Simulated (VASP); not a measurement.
# LiLaTeS: pressure against volume, fitted and tested on a withheld row

System: LiLaTeS, 1 La, 1 Te, 1 S and 1 Li in the cell, space group P4/mmm. It takes the structure of a Materials Project entry for LiPrS2 (space group 123 there), with some of its atoms replaced by other elements, volume scaled by an estimate. From the study “LiLaTeS: structure and properties in VASP”.

Method: LDA; plane waves and PAW (La, Te, S, Li_sv); invented cell (VASP 6.6.1). Settings shared by all rows: PAW release LDA 64, 6×6×4 k-mesh, ENCUT 650 eV, ISMEAR -1, SIGMA 0.05 eV. Spin-orbit coupling is left out, and with elements this heavy it would split and shift bands near the Fermi level. The k-sampling is coarse for a metal, so the Fermi level, pressures and the shape of the cell carry errors. All values are for a static lattice at zero temperature.

Each row is one run; the cell is scaled evenly and the fractional positions agree within 0.0002.

Results; the value marked ? is withheld:

```
volume (Å³/atom)  pressure (GPa)
          24.139           4.157
          24.652           2.617
          25.166           1.237
           25.68          -0.022
          26.193          -1.106
          26.707               ?
           27.22          -3.050
```

**Question.** Choose a law, fit it, and give the withheld pressure (volume = 26.707 Å³/atom).

**Law.** The bulk modulus is B = −dP/d ln V, and it changes with volume, so the pressure is fitted as a parabola in u = ln(V/25.68). In symbols, P = c0 + c1 u + c2 u², with pressure in GPa.

**Fit.** Least squares on 6 rows gives c0 = -0.0088079, c1 = -59.3871 and c2 = 125.601.

| volume (Å³/atom) | u | computed | fit | computed − fit |
| --- | --- | --- | --- | --- |
| 24.139 | -0.061884 | 4.157 | 4.1473 | 0.0097 |
| 24.652 | -0.040854 | 2.617 | 2.6271 | -0.0101 |
| 25.166 | -0.020219 | 1.237 | 1.2433 | -0.0063 |
| 25.68 | 0 | -0.022 | -0.0088 | -0.0132 |
| 26.193 | 0.01978 | -1.106 | -1.1343 | 0.0283 |
| 27.22 | 0.05824 | -3.050 | -3.0415 | -0.0085 |

At V = 25.68, where u = 0, the slope gives B = −dP/d ln V = 59.4 GPa. The fit crosses zero pressure at u = -1.5e-4, V = 25.68 Å³/atom.

Shape and fractional positions are held, so this modulus can lie above that of a cell free to relax.

**Prediction.** At volume = 26.707 Å³/atom, u = 0.039213, so the law predicts -2.1444 GPa. The computed value is -2.188 GPa, 0.0436 below the prediction (2.0 % of it). The row lies between fitted rows, so this is an interpolation. The miss is 3 times the rms residual of the fit, 0.0146.

Wall times in the study that this comes from, which may hold more runs than are used here (VASP, SCF, LDA, LiLaTeS, 4 atoms, k-mesh 6×6×4, cutoff 650 eV): 7 runs, 24 to 29 s each, on 2 MPI ranks of Intel Xeon 6975P-C (Granite Rapids), shared host.

[Lines on the potential files, build, host, timing and source positions are cut from VASP's logs without a mark.]

[Logs are printed without paths, hosts, clocks, repeated set-up lines and the standing remarks that a program may print on its own settings, such as how far it seeks lower states.]

[Hosts, paths, dates, database ids (printed as entryN), source tags and the programs' standing remarks are cut or masked in the printed files.]

[A measured line is paired with the nearest computed mode of its activity, which favours agreement.]

[In band tables of VASP the shares of atoms and orbitals are scaled to a sum of 1 inside the atoms' spheres.]
